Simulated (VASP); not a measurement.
# ScIn3 (P4/mmm) in VASP: notebook, part 3 of 3

VASP 6.6.1. Earlier steps stand in the parts before.

### Step 4. Electric field gradients, PBEsol (equal xx and yy strain of +2 %)

Input file INCAR:

```
  PREC = Accurate
  ENCUT = 520
  EDIFF = 1E-8
  ISMEAR = -1
  SIGMA = 0.08
  LREAL = False
  LASPH = True
  NELM = 60
  ALGO = Normal
  ISIF = 2
  LWAVE = False
  LCHARG = False
  GGA = PS
  LEFG = True
  NBANDS = 33
```

Input file KPOINTS:

```
Automatic mesh
0
Gamma
  8 8 8
```

Input file POSCAR:

```
ScIn3
1.0
    4.5492000000      0.0000000000      0.0000000000
    0.0000000000      4.5492000000      0.0000000000
    0.0000000000      0.0000000000      4.4600000000
Sc In
1 3
Direct
    0.0000000000      0.0000000000      0.0000000000
    0.0000000000      0.5000000000      0.5000000000
    0.5000000000      0.0000000000      0.5000000000
    0.5000000000      0.5000000000      0.0000000000
```

Potentials or basis: VASP PAW PBE potentials, release 64 (Sc_sv, In_d).

Launch:

```
$ cat potpaw_PBE.64/Sc_sv/POTCAR potpaw_PBE.64/In_d/POTCAR > POTCAR
$ mpirun -np 1 vasp_std > vasp.out
```

OUTCAR:

```text
PREC = Accurate
   ENCUT = 520
   EDIFF = 1E-8
   ISMEAR = -1
   LREAL = False
   LASPH = True
   NELM = 60
   ISIF = 2
   GGA = PS

 ion  position               nearest neighbor table
   1  0.000  0.000  0.000-   2 3.19   3 3.19   2 3.19   3 3.19   2 3.19   2 3.19   3 3.19   3 3.19
                             4 3.22   4 3.22   4 3.22   4 3.22
   2  0.000  0.500  0.500-   1 3.19   4 3.19   1 3.19   4 3.19   1 3.19   1 3.19   4 3.19   4 3.19
                             3 3.22   3 3.22   3 3.22   3 3.22
   3  0.500  0.000  0.500-   1 3.19   4 3.19   1 3.19   4 3.19   4 3.19   4 3.19   1 3.19   1 3.19
                             2 3.22   2 3.22   2 3.22   2 3.22
   4  0.500  0.500  0.000-   2 3.19   3 3.19   2 3.19   3 3.19   3 3.19   3 3.19   2 3.19   2 3.19
                             1 3.22   1 3.22   1 3.22   1 3.22

  LATTYP: Found a simple tetragonal cell.
 ALAT       =     4.5492000000
 C/A-ratio  =     0.9803921569

  Lattice vectors:

 A1 = (   4.5492000000,   0.0000000000,   0.0000000000)
 A2 = (   0.0000000000,   4.5492000000,   0.0000000000)
 A3 = (   0.0000000000,   0.0000000000,   4.4600000000)

Analysis of symmetry for initial positions (statically):
=====================================================================
 Subroutine PRICEL returns:
 Original cell was already a primitive cell.

 Routine SETGRP: Setting up the symmetry group for a
 simple tetragonal supercell.

 Subroutine GETGRP returns: Found 16 space group operations
 (whereof 16 operations were pure point group operations)
 out of a pool of 16 trial point group operations.

The static configuration has the point symmetry D_4h.

Analysis of symmetry for dynamics (positions and initial velocities):
=====================================================================
 Subroutine PRICEL returns:
 Original cell was already a primitive cell.

 Routine SETGRP: Setting up the symmetry group for a
 simple tetragonal supercell.

 Subroutine GETGRP returns: Found 16 space group operations
 (whereof 16 operations were pure point group operations)
 out of a pool of 16 trial point group operations.

The dynamic configuration has the point symmetry D_4h.

 Subroutine INISYM returns: Found 16 space group operations
 (whereof 16 operations are pure point group operations),
 and found     1 'primitive' translations

----------------------------------------------------------------------------------------

                                     Primitive cell

  volume of cell :      92.3007

  direct lattice vectors                    reciprocal lattice vectors
     4.549200000  0.000000000  0.000000000     0.219818869  0.000000000  0.000000000
     0.000000000  4.549200000  0.000000000     0.000000000  0.219818869  0.000000000
     0.000000000  0.000000000  4.460000000     0.000000000  0.000000000  0.224215247

  length of vectors
     4.549200000  4.549200000  4.460000000     0.219818869  0.219818869  0.224215247

  position of ions in fractional coordinates (direct lattice)
     0.000000000  0.000000000  0.000000000
     0.000000000  0.500000000  0.500000000
     0.500000000  0.000000000  0.500000000
     0.500000000  0.500000000  0.000000000

  ion indices of the primitive-cell ions
   primitive index   ion index
                 1           1
[... 94 lines left out ...]
     AMIX     =   0.40;   BMIX     =  1.00
     AMIX_MAG =   1.60;   BMIX_MAG =  1.00
  volume/ion in A,a.u.               =      23.08       155.72
  Fermi-wavevector in a.u.,A,eV,Ry     =   1.334535  2.521905 24.231742  1.780983
  Thomas-Fermi vector in A             =   2.463309
   LORBIT       =      0    0 simple, 1 ext, 2 COOP (PROOUT), +10 PAW based schemes
   GGA     = PS    functional components
   LHFCALC =     F    Hartree Fock is set to
   AEXX    =    0.0000 exact exchange contribution
   IVDW    =     0    specifies the selected vdW correction
   LEPSILON=     F    determine dielectric tensor
   LRPA    =     F    only Hartree local field effects (RPA)
 non-spin polarized calculation
  energy-cutoff  :      520.00
  volume of cell :       92.30
 maximum number of plane-waves:      2528
 NGX is ok and might be reduce to    36
   NGX = 17   NGY = 17   NGZ = 17

 number of electron      50.0000024 magnetization

 Free energy of the ion-electron system (eV)
  ---------------------------------------------------
  ext. energy  EPLUGINS =         0.00000000
  ---------------------------------------------------
  free energy    TOTEN  =       -17.02956566 eV

  energy without entropy =      -16.99292789  energy(sigma->0) =      -17.01124677

 E-fermi :   7.7325     XC(G=0): -10.8264

 val. band max:        7.7202362055   @ k =   0.0000   0.0000   0.2500
 cond. band min:       7.7659233303   @ k =   0.5000   0.0000   0.2500
 fundamental gap:      0.0456871248
 Fermi energy:         7.7325427879

 k-point     1 :       0.0000    0.0000    0.0000
  band No.  band energies     occupation
      1     -42.0328      2.00000
      2     -20.7674      2.00000
      3     -20.7674      2.00000
      4     -20.7541      2.00000
      5      -7.1475      2.00000
      6      -7.1358      2.00000
[... 853 lines left out ...]
     32      11.8629      0.00000
     33      12.2943      0.00000

 [... further k-points ...]

------------------------ aborting loop because EDIFF is reached ----------------------------------------

  FORCE on cell =-STRESS in cart. coord.  units (eV):
  Direction    XX          YY          ZZ          XY          YZ          ZX
  --------------------------------------------------------------------------------------
  -------------------------------------------------------------------------------------
  Total       -1.6852035     -1.6852035     -1.1025508      0.0000000      0.0000000      0.0000000
  in kB      -29.2521643    -29.2521643    -19.1383396      0.0000000      0.0000000      0.0000000
  external PRESSURE =     -25.8808894 kB  Pullay stress =       0.0000000 kB

 VOLUME and BASIS-vectors are now :
 -----------------------------------------------------------------------------
  energy-cutoff  :      520.00
  volume of cell :       92.30
      direct lattice vectors                 reciprocal lattice vectors
     4.549200000  0.000000000  0.000000000     0.219818869  0.000000000  0.000000000
     0.000000000  4.549200000  0.000000000     0.000000000  0.219818869  0.000000000
     0.000000000  0.000000000  4.460000000     0.000000000  0.000000000  0.224215247

 POSITION                                       TOTAL-FORCE (eV/Angst)
 -----------------------------------------------------------------------------------
      0.00000      0.00000      0.00000         0.000000      0.000000      0.000000
      0.00000      2.27460      2.23000         0.000000      0.000000      0.000000
      2.27460      0.00000      2.23000         0.000000      0.000000      0.000000
      2.27460      2.27460      0.00000         0.000000      0.000000      0.000000
 -----------------------------------------------------------------------------------
    total drift:                                0.000000      0.000000      0.000000

  FREE ENERGIE OF THE ION-ELECTRON SYSTEM (eV)
  ---------------------------------------------------
  free  energy   TOTEN  =       -17.0295656613 eV

  energy  without entropy=      -16.9929278881  energy(sigma->0) =      -17.01124677

 Electric field gradients (V/A^2)
---------------------------------------------------------------------
 ion       V_xx      V_yy      V_zz      V_xy      V_xz      V_yz
---------------------------------------------------------------------
   1       1.365     1.365    -2.731    -0.000     0.000     0.000
   2      95.826   -45.455   -50.371     0.000     0.000    -0.000
   3     -45.455    95.826   -50.371    -0.000     0.000     0.000
   4     -42.526   -42.526    85.051     0.000     0.000     0.000
---------------------------------------------------------------------

 Electric field gradients after diagonalization (V/A^2)
 (convention: |V_zz| > |V_xx| > |V_yy|)
----------------------------------------------------------------------
 ion       V_xx      V_yy      V_zz     asymmetry (V_yy - V_xx)/ V_zz
----------------------------------------------------------------------
   1       1.365     1.365    -2.731       0.000
   2     -50.371   -45.455    95.826       0.051
   3     -50.371   -45.455    95.826       0.051
   4     -42.526   -42.526    85.051       0.000
----------------------------------------------------------------------

           NMR quadrupolar parameters

 Cq : quadrupolar parameter    Cq=e*Q*V_zz/h
 eta: asymmetry parameters     (V_yy - V_xx)/ V_zz
 Q  : nuclear electric quadrupole moment in mb (millibarn)
----------------------------------------------------------------------
 ion       Cq(MHz)       eta       Q (mb)
----------------------------------------------------------------------
   1      -0.007       0.000       1.000
   2       0.232       0.051       1.000
   3       0.232       0.051       1.000
   4       0.206       0.000       1.000
----------------------------------------------------------------------
```

stdout:

```text
POSCAR found type information on POSCAR ScIn
 POSCAR found :  2 types and       4 ions
 scaLAPACK will be used
 -----------------------------------------------------------------------------
|                                                                             |
|                                                                             |
|     You enforced a specific xc type in the INCAR file but a different       |
|     I HOPE YOU KNOW WHAT YOU ARE DOING!                                     |
|                                                                             |
 -----------------------------------------------------------------------------

 LDA part: xc-table for (Slater+PW92), standard interpolation
 POSCAR, INCAR and KPOINTS ok, starting setup
 FFT: planning ... GRIDC
 FFT: planning ... GRID_SOFT
 FFT: planning ... GRID
 WAVECAR not read
 entering main loop
ion   1

ion   2

ion   3

ion   4
```

Run time: 3.4 min. Hardware: 1 thread of Intel Xeon Platinum 8488C (Sapphire Rapids), shared host; peak memory 0.33 GiB.

Results:

* Free energy: -17.0296 eV
* Pressure: -2.6 GPa
* Band gap on the k mesh: zero (bands 25 and 26 overlap by 3.08 eV)
* Largest electric field gradient by atom: Sc -2.7; In +95.8, +85.1 (each value once) V/Å²

Electric field gradients, principal values (V/Å²):
| atom | least | middle | greatest (by size) |
| --- | --- | --- | --- |
| 1 Sc | 1.365 | 1.365 | -2.731 |
| 2 In | -45.455 | -50.371 | 95.826 |
| 3 In | -45.455 | -50.371 | 95.826 |
| 4 In | -42.526 | -42.526 | 85.051 |

Caveat: the cell differs from its parent crystal (equal xx and yy strain of +2 %); without QUAD_EFG the Cq values of the log hold for a quadrupole moment of 1 mb, not for the nuclei; the PAW data sets were made with another functional, which shifts forces and pressure a little; spin-orbit coupling is left out, which moves the levels of the heavy elements.

### Step 5. Overview

| cell | gap on the mesh (eV) | pressure (GPa) |
| --- | --- | --- |
| a = 4.371, b = 4.371, c = 4.460 Å, 4 atoms | none | 2.6 |
| a = 4.415, b = 4.415, c = 4.460 Å, 4 atoms | none | 1.1 |
| a = 4.549, b = 4.549, c = 4.460 Å, 4 atoms | none | -2.6 |

Alike in all rows: task electric field gradients; level PBEsol; potentials or basis VASP PAW PBE potentials, release 64 (Sc_sv, In_d); no spin polarisation; k mesh 8 × 8 × 8; cutoff (eV) 520; smearing fermi-dirac 0.08 eV.

Caveats: the PAW data sets were made with another functional, which shifts forces and pressure a little; spin-orbit coupling is left out, which moves the levels of the heavy elements.

Total energies depend on the potentials used, so only differences within one code and one set of settings carry meaning.

The gap in the log of VASP goes by the Fermi energy; the results here count the filled bands.